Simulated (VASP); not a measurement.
# Rb2NaRhF6 (Fm-3m) in VASP: further runs

Runs on Rb2NaRhF6. Level: r2SCAN. Tasks: single point.

Everything below comes from runs of VASP 6.6.1. Logs are shortened: lines on timing, memory, paths and dates and some standing lists are left out, and cuts for length are marked.

## 1. The cell of the first run

The structure is cubic, space group Fm-3m (No. 225). Conventional cell: a = 8.469 Å, b = 8.469 Å, c = 8.469 Å, α = 90.00°, β = 90.00°, γ = 90.00°. Within 3.9 Å of Rb (site symmetry -43m) lie 12 F at 3.00 Å and 4 Na at 3.67 Å and 4 Rh at 3.67 Å. Na (site symmetry m-3m) has 6 F at 2.25 Å within 3.0 Å. Rh (site symmetry m-3m) has 6 F at 1.99 Å within 2.6 Å. F (site symmetry 4mm) has 1 Rh at 1.99 Å and 1 Na at 2.25 Å within 2.6 Å.

## 2. Single point, r2SCAN

File POSCAR:

```
Rb2NaRhF6
1.0
    0.0000000000      4.2346352900      4.2346352900
    4.2346352900      0.0000000000      4.2346352900
    4.2346352900      4.2346352900      0.0000000000
Rb Na Rh F
2 1 1 6
Direct
    0.2500000000      0.2500000000      0.2500000000
    0.7500000000      0.7500000000      0.7500000000
    0.5000000000      0.5000000000      0.5000000000
    0.0000000000      0.0000000000      0.0000000000
    0.7652952000      0.2347048000      0.2347048000
    0.2347048000      0.7652952000      0.2347048000
    0.2347048000      0.7652952000      0.7652952000
    0.7652952000      0.2347048000      0.7652952000
    0.2347048000      0.2347048000      0.7652952000
    0.7652952000      0.7652952000      0.2347048000
```

File INCAR.step1:

```
SYSTEM = Rb2NaRhF6
  PREC = Accurate
  ENCUT = 520
  ISMEAR = -1
  SIGMA = 0.02
  LREAL = .FALSE.
  LASPH = .TRUE.
  NELM = 80
  NBANDS = 52
  GGA = PE
  ALGO = Normal
  EDIFF = 1E-4
  LWAVE = .TRUE.
  LCHARG = .FALSE.
```

File INCAR.step2:

```
SYSTEM = Rb2NaRhF6
  PREC = Accurate
  ENCUT = 520
  EDIFF = 1E-7
  ISMEAR = -1
  SIGMA = 0.02
  LREAL = .FALSE.
  LASPH = .TRUE.
  NELM = 80
  ALGO = Normal
  ISIF = 2
  LWAVE = .FALSE.
  LCHARG = .FALSE.
  METAGGA = R2SCAN
  LMIXTAU = .TRUE.
  NBANDS = 52
  ISTART = 1
```

File KPOINTS:

```
Automatic mesh
0
G
  6 6 6
  0 0 0
```

Potentials or basis: VASP PAW PBE potentials, release 64 (Rb_sv, Na_pv, Rh_pv, F).

The run is started by

```
cat potpaw_PBE.64/Rb_sv/POTCAR potpaw_PBE.64/Na_pv/POTCAR potpaw_PBE.64/Rh_pv/POTCAR potpaw_PBE.64/F/POTCAR > POTCAR
cp INCAR.step1 INCAR
mpirun -np 1 vasp_std > vasp.out
cp INCAR.step2 INCAR
mpirun -np 1 vasp_std > vasp.out
```

OUTCAR:

```text
SYSTEM = Rb2NaRhF6
   PREC = Accurate
   ENCUT = 520
   EDIFF = 1E-7
   ISMEAR = -1
   LREAL = .FALSE.
   LASPH = .TRUE.
   NELM = 80
   ISIF = 2
   METAGGA = R2SCAN
   ISTART = 1

 ion  position               nearest neighbor table
   1  0.250  0.250  0.250-   5 3.00   8 3.00  10 3.00   6 3.00   7 3.00  10 3.00   7 3.00   8 3.00
                             9 3.00   5 3.00   6 3.00   9 3.00   3 3.67   4 3.67   4 3.67   4 3.67
   2  0.750  0.750  0.750-   7 3.00   8 3.00  10 3.00   5 3.00   6 3.00  10 3.00   5 3.00   8 3.00
                             9 3.00   6 3.00   7 3.00   9 3.00   4 3.67   3 3.67   3 3.67   4 3.67
   3  0.500  0.500  0.500-   5 2.25   6 2.25   7 2.25   8 2.25   9 2.25  10 2.25   1 3.67   1 3.67
                             1 3.67   2 3.67   1 3.67   2 3.67   2 3.67   2 3.67
   4  0.000  0.000  0.000-   5 1.99   6 1.99   7 1.99   8 1.99   9 1.99  10 1.99   2 3.67   2 3.67
                             1 3.67   2 3.67   2 3.67   1 3.67   1 3.67   1 3.67
   5  0.765  0.235  0.235-   4 1.99   3 2.25   1 3.00   2 3.00   2 3.00   1 3.00
   6  0.235  0.765  0.235-   4 1.99   3 2.25   1 3.00   2 3.00   2 3.00   1 3.00
   7  0.235  0.765  0.765-   4 1.99   3 2.25   2 3.00   2 3.00   1 3.00   1 3.00
   8  0.765  0.235  0.765-   4 1.99   3 2.25   2 3.00   2 3.00   1 3.00   1 3.00
   9  0.235  0.235  0.765-   4 1.99   3 2.25   1 3.00   2 3.00   2 3.00   1 3.00
  10  0.765  0.765  0.235-   4 1.99   3 2.25   2 3.00   2 3.00   1 3.00   1 3.00

  LATTYP: Found a face centered cubic cell.
 ALAT       =     8.4692705800

  Lattice vectors:

 A1 = (   0.0000000000,   4.2346352900,   4.2346352900)
 A2 = (   4.2346352900,   0.0000000000,   4.2346352900)
 A3 = (   4.2346352900,   4.2346352900,   0.0000000000)

Analysis of symmetry for initial positions (statically):
=====================================================================
 Subroutine PRICEL returns:
 Original cell was already a primitive cell.

 Routine SETGRP: Setting up the symmetry group for a
 face centered cubic supercell.

 Subroutine GETGRP returns: Found 48 space group operations
 (whereof 48 operations were pure point group operations)
 out of a pool of 48 trial point group operations.

The static configuration has the point symmetry O_h .

Analysis of symmetry for dynamics (positions and initial velocities):
=====================================================================
 Subroutine PRICEL returns:
 Original cell was already a primitive cell.

 Routine SETGRP: Setting up the symmetry group for a
 face centered cubic supercell.

 Subroutine GETGRP returns: Found 48 space group operations
 (whereof 48 operations were pure point group operations)
 out of a pool of 48 trial point group operations.

The dynamic configuration has the point symmetry O_h .

 Subroutine INISYM returns: Found 48 space group operations
 (whereof 48 operations are pure point group operations),
 and found     1 'primitive' translations

----------------------------------------------------------------------------------------

                                     Primitive cell

  volume of cell :     151.8721

  direct lattice vectors                    reciprocal lattice vectors
     0.000000000  4.234635290  4.234635290    -0.118073923  0.118073923  0.118073923
     4.234635290  0.000000000  4.234635290     0.118073923 -0.118073923  0.118073923
     4.234635290  4.234635290  0.000000000     0.118073923  0.118073923 -0.118073923

  length of vectors
     5.988678659  5.988678659  5.988678659     0.204510033  0.204510033  0.204510033

  position of ions in fractional coordinates (direct lattice)
     0.250000000  0.250000000  0.250000000
     0.750000000  0.750000000  0.750000000
     0.500000000  0.500000000  0.500000000
     0.000000000  0.000000000  0.000000000
     0.765295200  0.234704800  0.234704800
     0.234704800  0.765295200  0.234704800
     0.234704800  0.765295200  0.765295200
     0.765295200  0.234704800  0.765295200
     0.234704800  0.234704800  0.765295200
     0.765295200  0.765295200  0.234704800

  ion indices of the primitive-cell ions
   primitive index   ion index
                 1           1
                 2           2
                 3           3
                 4           4
                 5           5
                 6           6
                 7           7
                 8           8
                 9           9
                10          10

----------------------------------------------------------------------------------------

 KPOINTS: Automatic mesh

Automatic generation of k-mesh.
 Grid dimensions read from file:
 generate k-points for:    6    6    6

 Generating k-lattice:

  Cartesian coordinates                     Fractional coordinates (reciprocal lattice)
    -0.019678987  0.019678987  0.019678987     0.166666667  0.000000000  0.000000000
     0.019678987 -0.019678987  0.019678987     0.000000000  0.166666667  0.000000000
     0.019678987  0.019678987 -0.019678987     0.000000000  0.000000000  0.166666667

  Length of vectors
     0.034085006  0.034085006  0.034085006

  Shift w.r.t. Gamma in fractional coordinates (k-lattice)
     0.000000000  0.000000000  0.000000000

 Subroutine IBZKPT returns following result:
 ===========================================

 Found     16 irreducible k-points:

 Following reciprocal coordinates:
            Coordinates               Weight
  0.000000  0.000000  0.000000      1.000000
  0.166667  0.000000  0.000000      8.000000
  0.333333  0.000000  0.000000      8.000000
  0.500000  0.000000  0.000000      4.000000
  0.166667  0.166667  0.000000      6.000000
  0.333333  0.166667  0.000000     24.000000
[... 8 lines left out ...]
 -0.333333  0.333333  0.166667     24.000000
 -0.333333  0.500000  0.166667     12.000000
   k-points           NKPTS =     16   k-points in BZ     NKDIM =     16   number of bands    NBANDS=     52
   number of dos      NEDOS =    301   number of ions     NIONS =     10
   total plane-waves  NPLWV = 110592
   dimension x,y,z NGX =    48 NGY =   48 NGZ =   48
   dimension x,y,z NGXF=    96 NGYF=   96 NGZF=   96
   ions per type =               2   1   1   6
   NGX,Y,Z   is equivalent  to a cutoff of  13.32, 13.32, 13.32 a.u.
   NGXF,Y,Z  is equivalent  to a cutoff of  26.65, 26.65, 26.65 a.u.
 SYSTEM =  Rb2NaRhF6
   PREC   = accura    normal or accurate (medium, high low for compatibility)
   ISTART =      1    job   : 0-new  1-cont  2-samecut
   ICHARG =      0    charge: 1-file 2-atom 10-const
   ISPIN  =      1    spin polarized calculation?
   LNONCOLLINEAR =      F non collinear calculations
   LSORBIT =      F    spin-orbit coupling
   LASPH  =      T    aspherical Exc in radial PAW
   ENCUT  =  520.0 eV  38.22 Ry    6.18 a.u.  11.13 11.13 11.13*2*pi/ulx,y,z
   NELM   =     80;   NELMIN=  2; NELMDL=  0     # of ELM steps
   EDIFF  = 0.1E-06   stopping-criterion for ELM
   LREAL  =      F    real-space projection
   EDIFFG = 0.1E-05   stopping-criterion for IOM
   NSW    =      0    number of steps for IOM
   IBRION =     -1    ionic relax: 0-MD 1-quasi-New 2-CG
   NFREE  =      0    steps in history (QN), initial steepest desc. (CG)
   ISIF   =      2    stress and relaxation
   ISYM   =      2    0-nonsym 1-usesym 2-fastsym
   POTIM  = 0.5000    time-step for ionic-motion
   TEBEG  =    0.0;   TEEND  =   0.0 temperature during run
   PSTRESS=    0.0 pullay stress
   NELECT =      82.0000    total number of electrons
   NUPDOWN=      -1.0000    fix difference up-down
   EMIN   =  10.00;   EMAX   =-10.00  energy-range for DOS
   EFERMI =   0.00;   METHOD = LEGACY
   ISMEAR =    -1;   SIGMA  =   0.02  broadening in eV -4-tet -1-fermi 0-gaus
   EFERMI_NEDOS =   21; number of points for ismear=-14 and -15
   IALGO  =     38    algorithm
   IMIX   =      4    mixing-type and parameters
     AMIX     =   0.40;   BMIX     =  1.00
     AMIX_MAG =   1.60;   BMIX_MAG =  1.00
  volume/ion in A,a.u.               =      15.19       102.49
  Fermi-wavevector in a.u.,A,eV,Ry     =   1.333071  2.519140 24.178635  1.777080
  Thomas-Fermi vector in A             =   2.461958
   LORBIT       =      0    0 simple, 1 ext, 2 COOP (PROOUT), +10 PAW based schemes
   METAGGA = R2SCAN    functional components
   LHFCALC =     F    Hartree Fock is set to
   AEXX    =    0.0000 exact exchange contribution
   IVDW    =     0    specifies the selected vdW correction
   LEPSILON=     F    determine dielectric tensor
   LRPA    =     F    only Hartree local field effects (RPA)
 non-spin polarized calculation
  energy-cutoff  :      520.00
  volume of cell :      151.87
 maximum number of plane-waves:      4105
 NGX is ok and might be reduce to    48
   NGX = 23   NGY = 23   NGZ = 23

 number of electron      81.9999996 magnetization

 Free energy of the ion-electron system (eV)
  ---------------------------------------------------
  ext. energy  EPLUGINS =         0.00000000
  ---------------------------------------------------
  free energy    TOTEN  =      -100.68432207 eV

  energy without entropy =     -100.68432207  energy(sigma->0) =     -100.68432207

 E-fermi :   1.0143     XC(G=0): -10.0141

 val. band max:        0.4489465171   @ k =   0.5000   0.5000   0.0000
 cond. band min:       3.0234099492   @ k =   0.5000   0.5000   0.0000
 fundamental gap:      2.5744634321
 Fermi energy:         1.0143263482

 k-point     1 :       0.0000    0.0000    0.0000
  band No.  band energies     occupation
      1     -47.1098      2.00000
      2     -47.1098      2.00000
      3     -47.1097      2.00000
      4     -25.2102      2.00000
      5     -25.0881      2.00000
      6     -23.3057      2.00000
[... 44 lines left out ...]
     51      11.2088      0.00000
     52      11.2088      0.00000
[... 823 lines left out ...]
     51      11.1897      0.00000
     52      11.2056      0.00000

------------------------ aborting loop because EDIFF is reached ----------------------------------------

  FORCE on cell =-STRESS in cart. coord.  units (eV):
  Direction    XX          YY          ZZ          XY          YZ          ZX
  --------------------------------------------------------------------------------------
  -------------------------------------------------------------------------------------
  Total        0.0802574      0.0802574      0.0802574      0.0000000      0.0000000      0.0000000
  in kB        0.8466771      0.8466771      0.8466771      0.0000000      0.0000000      0.0000000
  external PRESSURE =       0.8466771 kB  Pullay stress =       0.0000000 kB

 VOLUME and BASIS-vectors are now :
 -----------------------------------------------------------------------------
  energy-cutoff  :      520.00
  volume of cell :      151.87
      direct lattice vectors                 reciprocal lattice vectors
     0.000000000  4.234635290  4.234635290    -0.118073923  0.118073923  0.118073923
     4.234635290  0.000000000  4.234635290     0.118073923 -0.118073923  0.118073923
     4.234635290  4.234635290  0.000000000     0.118073923  0.118073923 -0.118073923

 POSITION                                       TOTAL-FORCE (eV/Angst)
 -----------------------------------------------------------------------------------
      2.11732      2.11732      2.11732         0.000000     -0.000000      0.000000
      6.35195      6.35195      6.35195         0.000000     -0.000000     -0.000000
      4.23464      4.23464      4.23464         0.000000     -0.000000      0.000000
      0.00000      0.00000      0.00000         0.000000     -0.000000     -0.000000
      1.98778      4.23464      4.23464         0.093701     -0.000000      0.000000
      4.23464      1.98778      4.23464         0.000000      0.093701      0.000000
      6.48149      4.23464      4.23464        -0.093701     -0.000000      0.000000
      4.23464      6.48149      4.23464         0.000000     -0.093701      0.000000
      4.23464      4.23464      1.98778         0.000000     -0.000000      0.093701
      4.23464      4.23464      6.48149         0.000000     -0.000000     -0.093701
 -----------------------------------------------------------------------------------
    total drift:                               -0.000000     -0.000000      0.000000

  FREE ENERGIE OF THE ION-ELECTRON SYSTEM (eV)
  ---------------------------------------------------
  free  energy   TOTEN  =      -100.6843220682 eV

  energy  without entropy=     -100.6843220682  energy(sigma->0) =     -100.68432207
```

It took 5.1 min on 1 thread of Intel Xeon 6975P-C (Granite Rapids), shared host; peak memory 0.44 GiB.

Results:

```yaml
Free_energy: -100.6843 eV
Pressure: 0.1 GPa
Largest_force: 0.094 eV/Å
Band_gap_on_the_k_mesh: 2.57 eV
```

Forces on the atoms (eV/Å):
```
Rb   0.000  0.000  0.000
Rb   0.000  0.000  0.000
Na   0.000  0.000  0.000
Rh   0.000  0.000  0.000
F    0.094  0.000  0.000
F    0.000  0.094  0.000
F   -0.094  0.000  0.000
F    0.000 -0.094  0.000
F    0.000  0.000  0.094
F    0.000  0.000 -0.094
```

Caveat: the PAW data sets were made with another functional, which shifts forces and pressure a little.

## 3. Single point, r2SCAN

POSCAR is that of step 2.

File INCAR.step1:

```
PREC = Accurate
ENCUT = 520
ISMEAR = -1
SIGMA = 0.02
LREAL = F
LASPH = T
NELM = 60
NBANDS = 52
GGA = PE
ALGO = Normal
EDIFF = 1E-4
LWAVE = T
LCHARG = F
```

File INCAR.step2:

```
PREC = Accurate
ENCUT = 520
EDIFF = 1E-6
ISMEAR = -1
SIGMA = 0.02
LREAL = F
LASPH = T
NELM = 60
ALGO = Normal
ISIF = 2
LWAVE = F
LCHARG = F
METAGGA = R2SCAN
LMIXTAU = T
NBANDS = 52
ISTART = 1
```

File KPOINTS:

```
regular mesh
0
Gamma
  6 6 6
```

Potentials or basis: VASP PAW PBE potentials, release 64 (Rb_sv, Na_pv, Rh_pv, F).

The run is started by

```
cat potpaw_PBE.64/Rb_sv/POTCAR potpaw_PBE.64/Na_pv/POTCAR potpaw_PBE.64/Rh_pv/POTCAR potpaw_PBE.64/F/POTCAR > POTCAR
cp INCAR.step1 INCAR
mpirun -np 1 vasp_std > vasp.out
cp INCAR.step2 INCAR
mpirun -np 1 vasp_std > vasp.out
```

Run time: 4 min. Hardware: 1 thread of Intel Xeon 6975P-C (Granite Rapids), shared host; peak memory 0.43 GiB.

The run converged. Its results:

```yaml
Free_energy: -100.6843 eV
Pressure: 0.1 GPa
Largest_force: 0.094 eV/Å
Band_gap_on_the_k_mesh: 2.57 eV
```

Forces on the atoms (eV/Å):
```
Rb   0.000  0.000  0.000
Rb   0.000  0.000  0.000
Na   0.000  0.000  0.000
Rh   0.000  0.000  0.000
F    0.094  0.000  0.000
F    0.000  0.094  0.000
F   -0.094  0.000  0.000
F    0.000 -0.094  0.000
F    0.000  0.000  0.094
F    0.000  0.000 -0.094
```

Levels at points of the mesh, in eV from the valence-band top:
```csv
k point,band 39,band 40,band 41,band 42,band 43,band 44
"(0.00, 0.00, 0.00)",-0.16,-0.16,-0.16,2.97,2.97,5.34
"(0.50, 0.00, 0.00)",-0.13,-0.08,-0.08,2.89,2.89,7.52
"(0.50, 0.50, 0.00)",-0.21,0.00,0.00,2.57,2.99,7.66
```

Caveat: the PAW data sets were made with another functional, which shifts forces and pressure a little.

## 4. Single point, r2SCAN

This run uses another cell than the first one, of 15.49 Å³/atom.

File POSCAR:

```
Rb2NaRhF6
1.0
    0.0000000000      4.2626800500      4.2626800500
    4.2626800500      0.0000000000      4.2626800500
    4.2626800500      4.2626800500      0.0000000000
Rb Na Rh F
2 1 1 6
Direct
    0.2500000000      0.2500000000      0.2500000000
    0.7500000000      0.7500000000      0.7500000000
    0.5000000000      0.5000000000      0.5000000000
    0.0000000000      0.0000000000      0.0000000000
    0.7663608111      0.2336391889      0.2336391889
    0.2336391889      0.7663608111      0.2336391889
    0.2336391889      0.7663608111      0.7663608111
    0.7663608111      0.2336391889      0.7663608111
    0.2336391889      0.2336391889      0.7663608111
    0.7663608111      0.7663608111      0.2336391889
```

File INCAR.step1:

```
PREC     = Accurate       # precision mode
ENCUT    = 520            # plane-wave cutoff, eV
ISMEAR   = -1             # smearing method
SIGMA    = 0.02           # smearing width, eV
LREAL    = F              # projectors in reciprocal space
LASPH    = T              # aspherical terms in the spheres
NELM     = 100            # most SCF steps
NBANDS   = 52             # bands
GGA      = PE             # functional
ALGO     = Normal         # electronic algorithm
EDIFF    = 1E-4           # SCF threshold, eV
LWAVE    = T              # write WAVECAR
LCHARG   = F              # write CHGCAR
```

File INCAR.step2:

```
PREC     = Accurate       # precision mode
ENCUT    = 520            # plane-wave cutoff, eV
EDIFF    = 1E-7           # SCF threshold, eV
ISMEAR   = -1             # smearing method
SIGMA    = 0.02           # smearing width, eV
LREAL    = F              # projectors in reciprocal space
LASPH    = T              # aspherical terms in the spheres
NELM     = 100            # most SCF steps
ALGO     = Normal         # electronic algorithm
ISIF     = 2              # what is computed and relaxed
LWAVE    = F              # write WAVECAR
LCHARG   = F              # write CHGCAR
METAGGA  = R2SCAN         # meta-GGA
LMIXTAU  = T            
NBANDS   = 52             # bands
ISTART   = 1
```

File KPOINTS:

```
Automatic mesh
0
Gamma
  6 6 6
```

The run is started by

```
cat potpaw_PBE.64/Rb_sv/POTCAR potpaw_PBE.64/Na_pv/POTCAR potpaw_PBE.64/Rh_pv/POTCAR potpaw_PBE.64/F/POTCAR > POTCAR
cp INCAR.step1 INCAR
mpirun -np 1 vasp_std > vasp.out
cp INCAR.step2 INCAR
mpirun -np 1 vasp_std > vasp.out
```

Run time: 5.1 min. Hardware: 1 thread of Intel Xeon 6975P-C (Granite Rapids), shared host; peak memory 0.44 GiB.

Results (log left out):

- Free energy: -100.6770 eV
- Pressure: -0.8 GPa
- Largest force: 0.093 eV/Å
- Band gap on the k mesh: 2.55 eV

Forces on the atoms (eV/Å):
```
Rb   0.000  0.000  0.000
Rb   0.000  0.000  0.000
Na   0.000  0.000  0.000
Rh   0.000  0.000  0.000
F    0.093  0.000  0.000
F    0.000  0.093  0.000
F   -0.093  0.000  0.000
F    0.000 -0.093  0.000
F    0.000  0.000  0.093
F    0.000  0.000 -0.093
```

Levels at points of the mesh, in eV from the valence-band top:
```csv
k point,band 38,band 39,band 40,band 41,band 42,band 43,band 44,band 45
"(0.00, 0.00, 0.00)",-2.87,-0.15,-0.15,-0.15,2.95,2.95,5.24,7.70
"(0.50, 0.00, 0.00)",-3.02,-0.12,-0.08,-0.08,2.87,2.87,7.41,7.51
"(0.50, 0.50, 0.00)",-2.88,-0.20,0.00,0.00,2.55,2.96,7.56,8.47
```

Caveat: the PAW data sets were made with another functional, which shifts forces and pressure a little. A k mesh can miss the band edges.

[end of part 1 of 2]
